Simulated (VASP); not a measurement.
# TlMoBr3 (Cm) in VASP: single point with PBE

Aim: the single point of TlMoBr3 with PBE.

Program: VASP 6.6.1. These are calculated values, not measurements. Logs are shortened: lines on timing, memory, paths and dates and some standing lists are left out, and cuts for length are marked.

### 1 The cell of the first run

Symmetry: Cm, No. 8, monoclinic system. The conventional cell has a = 7.667 Å, b = 8.047 Å, c = 5.066 Å, α = 90.00°, β = 94.47°, γ = 90.00°. Tl (site symmetry m) has 12 Br at 3.63 to 4.03 Å and 8 Mo at 4.34 to 4.84 Å and 2 Tl at 5.07 Å within 5.1 Å. Within 3.3 Å of Mo (site symmetry m) lie 6 Br at 2.49 to 2.80 Å. Within 4.2 Å of Br (site symmetry 1) lie 2 Mo at 2.76 to 2.80 Å and 8 Br at 3.62 to 4.17 Å and 4 Tl at 3.63 to 4.01 Å. Br (site symmetry m) has 2 Mo at 2.49 to 2.58 Å within 3.3 Å.

### 2 Single point, PBE, collinear spin (Ag replaced by Mo, lengths x 1.008, strained)

Contents of INCAR:

```
SYSTEM = TlMoBr3
PREC     = Accurate       ! precision mode
ENCUT    = 520            ! plane-wave cutoff, eV
EDIFF    = 1E-6           ! SCF threshold, eV
ISMEAR   = 0              ! smearing method
SIGMA    = 0.1            ! smearing width, eV
LREAL    = .FALSE.        ! projectors in reciprocal space
LASPH    = .TRUE.         ! aspherical terms in the spheres
NELM     = 150            ! most SCF steps
ALGO     = Normal         ! electronic algorithm
ISIF     = 2              ! what is computed and relaxed
LWAVE    = .FALSE.        ! write WAVECAR
LCHARG   = .FALSE.        ! write CHGCAR
ISPIN    = 2              ! spin polarisation
MAGMOM   = 0 1 0 0 0      ! initial moments
LORBIT   = 11             ! projections on sites
LMAXMIX  = 4              ! l up to which the mixer works
GGA      = PE             ! functional
NBANDS   = 36             ! bands
```

Contents of KPOINTS:

```
Automatic mesh
0
G
  4 4 4
  0 0 0
```

Contents of POSCAR:

```
TlMoBr3
1.0
    3.8311621805     -4.0234476621     -0.1389402707
    3.8311621805      4.0234476621     -0.1389402707
   -0.2115471151      0.0000000000      5.0619797380
Tl Mo Br
1 1 3
Direct
    0.0034901133      0.0034901133      0.0095847612
    0.5018820745      0.5018820745      0.4776152557
    0.5165328484     -0.0016606111      0.4821201427
    0.4828175748      0.4828175748      0.9844166976
   -0.0016606111      0.5165328484      0.4821201427
```

Potentials or basis: VASP PAW PBE potentials, release 64 (Tl_d, Mo_sv, Br).

Command:

```
cat potpaw_PBE.64/Tl_d/POTCAR potpaw_PBE.64/Mo_sv/POTCAR potpaw_PBE.64/Br/POTCAR > POTCAR
mpirun -np 1 vasp_std > vasp.out
```

OUTCAR:

```text
SYSTEM = TlMoBr3
   PREC = Accurate
   ENCUT = 520
   EDIFF = 1E-6
   ISMEAR = 0
   LREAL = .FALSE.
   LASPH = .TRUE.
   NELM = 150
   ISIF = 2
   ISPIN = 2
   LORBIT = 11
   GGA = PE

 ion  position               nearest neighbor table
   1  0.003  0.003  0.010-
   2  0.502  0.502  0.478-   4 2.49   4 2.58   3 2.76   5 2.76   3 2.80   5 2.80
   3  0.517  0.998  0.482-   2 2.76   2 2.80
   4  0.483  0.483  0.984-   2 2.49   2 2.58
   5  0.998  0.517  0.482-   2 2.76   2 2.80

  LATTYP: Found a base centered monoclinic cell.
 ALAT       =     7.6673614894
 B/A-ratio  =     1.0494999271
 C/A-ratio  =     0.6607746667
 COS(beta)  =    -0.0779378972

  Lattice vectors:

 A1 = (   3.8311621805,  -4.0234476621,  -0.1389402707)
 A2 = (   3.8311621805,   4.0234476621,  -0.1389402707)
 A3 = (  -0.2115471151,   0.0000000000,   5.0619797380)

Analysis of symmetry for initial positions (statically):
=====================================================================
 Subroutine PRICEL returns:
 Original cell was already a primitive cell.

 Routine SETGRP: Setting up the symmetry group for a
 base centered monoclinic supercell.

 Subroutine GETGRP returns: Found  2 space group operations
 (whereof  2 operations were pure point group operations)
 out of a pool of  4 trial point group operations.

The static configuration has the point symmetry C_1h.

Analysis of symmetry for dynamics (positions and initial velocities):
=====================================================================
 Subroutine PRICEL returns:
 Original cell was already a primitive cell.

 Routine SETGRP: Setting up the symmetry group for a
 base centered monoclinic supercell.

 Subroutine GETGRP returns: Found  2 space group operations
 (whereof  2 operations were pure point group operations)
 out of a pool of  4 trial point group operations.

The dynamic configuration has the point symmetry C_1h.

Analysis of structural, dynamic, and magnetic symmetry:
=====================================================================
 Subroutine PRICEL returns:
 Original cell was already a primitive cell.

 Routine SETGRP: Setting up the symmetry group for a
 base centered monoclinic supercell.

 Subroutine GETGRP returns: Found  2 space group operations
 (whereof  2 operations were pure point group operations)
 out of a pool of  4 trial point group operations.

The overall configuration has the point symmetry C_1h.

 Subroutine INISYM returns: Found  2 space group operations
 (whereof  2 operations are pure point group operations),
 and found     1 'primitive' translations

----------------------------------------------------------------------------------------

                                     Primitive cell

  volume of cell :     155.8191

  direct lattice vectors                    reciprocal lattice vectors
     3.831162180 -4.023447662 -0.138940271     0.130706800 -0.124271531  0.005462417
     3.831162180  4.023447662 -0.138940271     0.130706800  0.124271531  0.005462417
    -0.211547115  0.000000000  5.061979738     0.007175231  0.000000000  0.197851029

  length of vectors
     5.557448978  5.557448978  5.066398232     0.180437022  0.180437022  0.197981094

  position of ions in fractional coordinates (direct lattice)
     0.003490113  0.003490113  0.009584761
     0.501882075  0.501882075  0.477615256
     0.516532848  0.998339389  0.482120143
     0.482817575  0.482817575  0.984416698
     0.998339389  0.516532848  0.482120143

  ion indices of the primitive-cell ions
   primitive index   ion index
                 1           1
                 2           2
                 3           3
                 4           4
                 5           5

----------------------------------------------------------------------------------------

 KPOINTS: Automatic mesh

Automatic generation of k-mesh.
 Grid dimensions read from file:
 generate k-points for:    4    4    4

 Generating k-lattice:

  Cartesian coordinates                     Fractional coordinates (reciprocal lattice)
     0.032676700 -0.031067883  0.001365604     0.250000000  0.000000000 -0.000000000
     0.032676700  0.031067883  0.001365604     0.000000000  0.250000000 -0.000000000
     0.001793808  0.000000000  0.049462757     0.000000000  0.000000000  0.250000000

  Length of vectors
     0.045109256  0.045109256  0.049495274

  Shift w.r.t. Gamma in fractional coordinates (k-lattice)
     0.000000000  0.000000000  0.000000000

 Subroutine IBZKPT returns following result:
 ===========================================

 Found     24 irreducible k-points:

 Following reciprocal coordinates:
            Coordinates               Weight
  0.000000  0.000000  0.000000      1.000000
  0.250000  0.000000 -0.000000      4.000000
  0.500000  0.000000 -0.000000      2.000000
  0.250000  0.250000 -0.000000      2.000000
  0.500000  0.250000  0.000000      4.000000
 -0.250000  0.250000  0.000000      2.000000
[... 16 lines left out ...]
 -0.250000  0.250000  0.500000      2.000000
  0.500000  0.500000  0.500000      1.000000
   k-points           NKPTS =     24   k-points in BZ     NKDIM =     24   number of bands    NBANDS=     36
   number of dos      NEDOS =    301   number of ions     NIONS =      5
   total plane-waves  NPLWV =  70560
   dimension x,y,z NGX =    42 NGY =   42 NGZ =   40
   dimension x,y,z NGXF=    84 NGYF=   84 NGZF=   80
   ions per type =               1   1   3
   NGX,Y,Z   is equivalent  to a cutoff of  12.56, 12.56, 13.13 a.u.
   NGXF,Y,Z  is equivalent  to a cutoff of  25.13, 25.13, 26.25 a.u.
 SYSTEM =  TlMoBr3
   PREC   = accura    normal or accurate (medium, high low for compatibility)
   ISTART =      0    job   : 0-new  1-cont  2-samecut
   ICHARG =      2    charge: 1-file 2-atom 10-const
   ISPIN  =      2    spin polarized calculation?
   LNONCOLLINEAR =      F non collinear calculations
   LSORBIT =      F    spin-orbit coupling
   LASPH  =      T    aspherical Exc in radial PAW
   ENCUT  =  520.0 eV  38.22 Ry    6.18 a.u.  10.33 10.33  9.42*2*pi/ulx,y,z
   NELM   =    150;   NELMIN=  2; NELMDL= -5     # of ELM steps
   EDIFF  = 0.1E-05   stopping-criterion for ELM
   LREAL  =      F    real-space projection
   EDIFFG = 0.1E-04   stopping-criterion for IOM
   NSW    =      0    number of steps for IOM
   IBRION =     -1    ionic relax: 0-MD 1-quasi-New 2-CG
   NFREE  =      0    steps in history (QN), initial steepest desc. (CG)
   ISIF   =      2    stress and relaxation
   ISYM   =      2    0-nonsym 1-usesym 2-fastsym
   POTIM  = 0.5000    time-step for ionic-motion
   TEBEG  =    0.0;   TEEND  =   0.0 temperature during run
   PSTRESS=    0.0 pullay stress
   NELECT =      48.0000    total number of electrons
   NUPDOWN=      -1.0000    fix difference up-down
   EMIN   =  10.00;   EMAX   =-10.00  energy-range for DOS
   EFERMI =   0.00;   METHOD = LEGACY
   ISMEAR =     0;   SIGMA  =   0.10  broadening in eV -4-tet -1-fermi 0-gaus
   EFERMI_NEDOS =   21; number of points for ismear=-14 and -15
   IALGO  =     38    algorithm
   IMIX   =      4    mixing-type and parameters
     AMIX     =   0.40;   BMIX     =  1.00
     AMIX_MAG =   1.60;   BMIX_MAG =  1.00
  volume/ion in A,a.u.               =      31.16       210.30
  Fermi-wavevector in a.u.,A,eV,Ry     =   1.105643  2.089363 16.632404  1.222447
  Thomas-Fermi vector in A             =   2.242133
   LORBIT       =     11    0 simple, 1 ext, 2 COOP (PROOUT), +10 PAW based schemes
   GGA     = PE    functional components
   LHFCALC =     F    Hartree Fock is set to
   AEXX    =    0.0000 exact exchange contribution
   IVDW    =     0    specifies the selected vdW correction
   LEPSILON=     F    determine dielectric tensor
   LRPA    =     F    only Hartree local field effects (RPA)
 spin polarized calculation
 Gauss-broadening in eV      SIGMA  =   0.10
  energy-cutoff  :      520.00
  volume of cell :      155.82
 maximum number of plane-waves:      4223
 NGX is ok and might be reduce to    42
   NGX = 21   NGY = 21   NGZ = 19

 number of electron      48.0000003 magnetization       3.6982476

 Free energy of the ion-electron system (eV)
  ---------------------------------------------------
  ext. energy  EPLUGINS =         0.00000000
  ---------------------------------------------------
  free energy    TOTEN  =       -19.43849808 eV

  energy without entropy =      -19.43071750  energy(sigma->0) =      -19.43460779

 E-fermi :   4.2573     XC(G=0):  -8.6707

 val. band max:        4.2559009585   @ k =  -0.2500  -0.2500   0.2500
 cond. band min:       4.2728235165   @ k =   0.2500   0.2500   0.2500
 fundamental gap:      0.0169225580
 Fermi energy:         4.2572908646

 spin component 1

 k-point     1 :       0.0000    0.0000    0.0000
  band No.  band energies     occupation
      1     -58.1345      1.00000
      2     -32.3831      1.00000
      3     -32.3629      1.00000
      4     -32.3604      1.00000
      5     -12.6132      1.00000
      6     -11.9505      1.00000
[... 925 lines left out ...]
     35      11.2043      0.00000
     36      11.2216      0.00000
 Fermi energy:         4.2572908646

 spin component 2

 k-point     1 :       0.0000    0.0000    0.0000
  band No.  band energies     occupation
      1     -56.1704      1.00000
      2     -30.2985      1.00000
      3     -30.1489      1.00000
      4     -30.1359      1.00000
      5     -12.5112      1.00000
      6     -11.8896      1.00000
[... 925 lines left out ...]
     35      11.3610      0.00000
     36      11.4600      0.00000

------------------------ aborting loop because EDIFF is reached ----------------------------------------

  FORCE on cell =-STRESS in cart. coord.  units (eV):
  Direction    XX          YY          ZZ          XY          YZ          ZX
  --------------------------------------------------------------------------------------
  -------------------------------------------------------------------------------------
  Total       -0.7522664     -1.2602363      4.5109281      0.0000000      0.0000000      0.5076151
  in kB       -7.7350243    -12.9581203     46.3826878      0.0000000      0.0000000      5.2194477
  external PRESSURE =       8.5631811 kB  Pullay stress =       0.0000000 kB

 VOLUME and BASIS-vectors are now :
 -----------------------------------------------------------------------------
  energy-cutoff  :      520.00
  volume of cell :      155.82
      direct lattice vectors                 reciprocal lattice vectors
     3.831162180 -4.023447662 -0.138940271     0.130706800 -0.124271531  0.005462417
     3.831162180  4.023447662 -0.138940271     0.130706800  0.124271531  0.005462417
    -0.211547115  0.000000000  5.061979738     0.007175231  0.000000000  0.197851029

 POSITION                                       TOTAL-FORCE (eV/Angst)
 -----------------------------------------------------------------------------------
      0.02471      0.00000      0.04755        -0.010181      0.000000      0.025002
      3.74455      0.00000      2.27822         0.026345      0.000000      0.569063
      5.70173      1.93852      2.23001         0.013254      0.043253     -0.033115
      3.49125      0.00000      4.84893        -0.042670      0.000000     -0.527834
      5.70173     -1.93852      2.23001         0.013254     -0.043253     -0.033115
 -----------------------------------------------------------------------------------
    total drift:                               -0.000385     -0.000000     -0.000120

  FREE ENERGIE OF THE ION-ELECTRON SYSTEM (eV)
  ---------------------------------------------------
  free  energy   TOTEN  =       -19.4384980794 eV

  energy  without entropy=      -19.4307175034  energy(sigma->0) =      -19.43460779

 total charge

# of ion       s       p       d       tot
------------------------------------------
    1        1.315   0.077   9.668  11.060
    2        2.190   6.067   3.929  12.185
    3        1.611   3.226   0.021   4.858
    4        1.609   3.274   0.042   4.924
    5        1.611   3.226   0.021   4.858
--------------------------------------------------
tot          8.336  15.869  13.680  37.885

 magnetization (x)

# of ion       s       p       d       tot
------------------------------------------
    1        0.001   0.007   0.000   0.008
    2        0.051   0.023   2.940   3.014
    3        0.008   0.001   0.013   0.022
    4        0.008   0.031   0.026   0.065
    5        0.008   0.001   0.013   0.022
--------------------------------------------------
tot          0.076   0.064   2.992   3.132
```

It took 5.5 min on 1 thread of Intel Xeon Platinum 8375C at 2.90GHz (Ice Lake), shared host; peak memory 0.44 GiB.

What came out:

```yaml
Free_energy: -19.4385 eV
Pressure: 0.9 GPa
Largest_force: 0.570 eV/Å
Net_moment: 3.70 μB per cell
Site_moments: Tl +0.01; Mo +3.01; Br +0.02, +0.07 (each value once) μB
Valence_electrons_inside_the_program's_atomic_spheres: Tl 11.06; Mo 12.19; Br 4.86, 4.92 (each value once)
```

Forces on the atoms (eV/Å):
```
Tl  -0.010  0.000  0.025
Mo   0.026  0.000  0.569
Br   0.013  0.043 -0.033
Br  -0.043  0.000 -0.528
Br   0.013 -0.043 -0.033
```

Levels at points of the mesh, in eV from the Fermi level:
Spin up:
```tsv
k point	band 22	band 23	band 24	band 25	band 26	band 27	band 28	band 29	band 30	band 31
(0.00, 0.00, 0.00)	-3.44	-2.38	-2.28	-2.22	-1.44	-1.24	1.25	2.52	2.54	2.83
(0.50, 0.00, 0.00)	-3.40	-2.34	-1.44	-1.37	-1.33	-0.22	0.63	1.91	2.27	4.28
(0.50, 0.50, 0.00)	-3.16	-1.44	-1.42	-0.99	-0.60	1.31	1.40	1.57	1.74	4.70
(0.00, 0.00, 0.50)	-3.43	-2.25	-1.45	-0.87	-0.79	-0.61	0.38	1.54	1.84	5.72
(0.50, 0.00, 0.50)	-3.02	-1.35	-1.13	-0.81	-0.67	1.10	1.49	1.91	2.39	4.68
(0.50, 0.50, 0.50)	-3.08	-1.18	-0.84	-0.80	1.73	2.42	2.45	2.56	2.78	3.61
```
Spin down:
```tsv
k point	band 20	band 21	band 22	band 23	band 24	band 25
(0.00, 0.00, 0.00)	-3.53	-3.38	-3.35	-0.23	-0.15	0.04
(0.50, 0.00, 0.00)	-3.69	-3.54	-3.31	-0.21	0.39	0.62
(0.50, 0.50, 0.00)	-4.14	-3.88	-3.10	0.64	0.68	1.03
(0.00, 0.00, 0.50)	-3.73	-3.50	-3.37	-0.02	0.36	0.49
(0.50, 0.00, 0.50)	-4.33	-4.07	-2.94	0.70	0.90	1.07
(0.50, 0.50, 0.50)	-3.11	-2.98	-2.96	1.17	1.35	1.37
```

Caveat: the cell differs from its parent crystal (Ag replaced by Mo, lengths x 1.008, strained); the stress differs along the axes, from -1 to 5 GPa; spin-orbit coupling is left out, which moves the levels of the heavy elements.
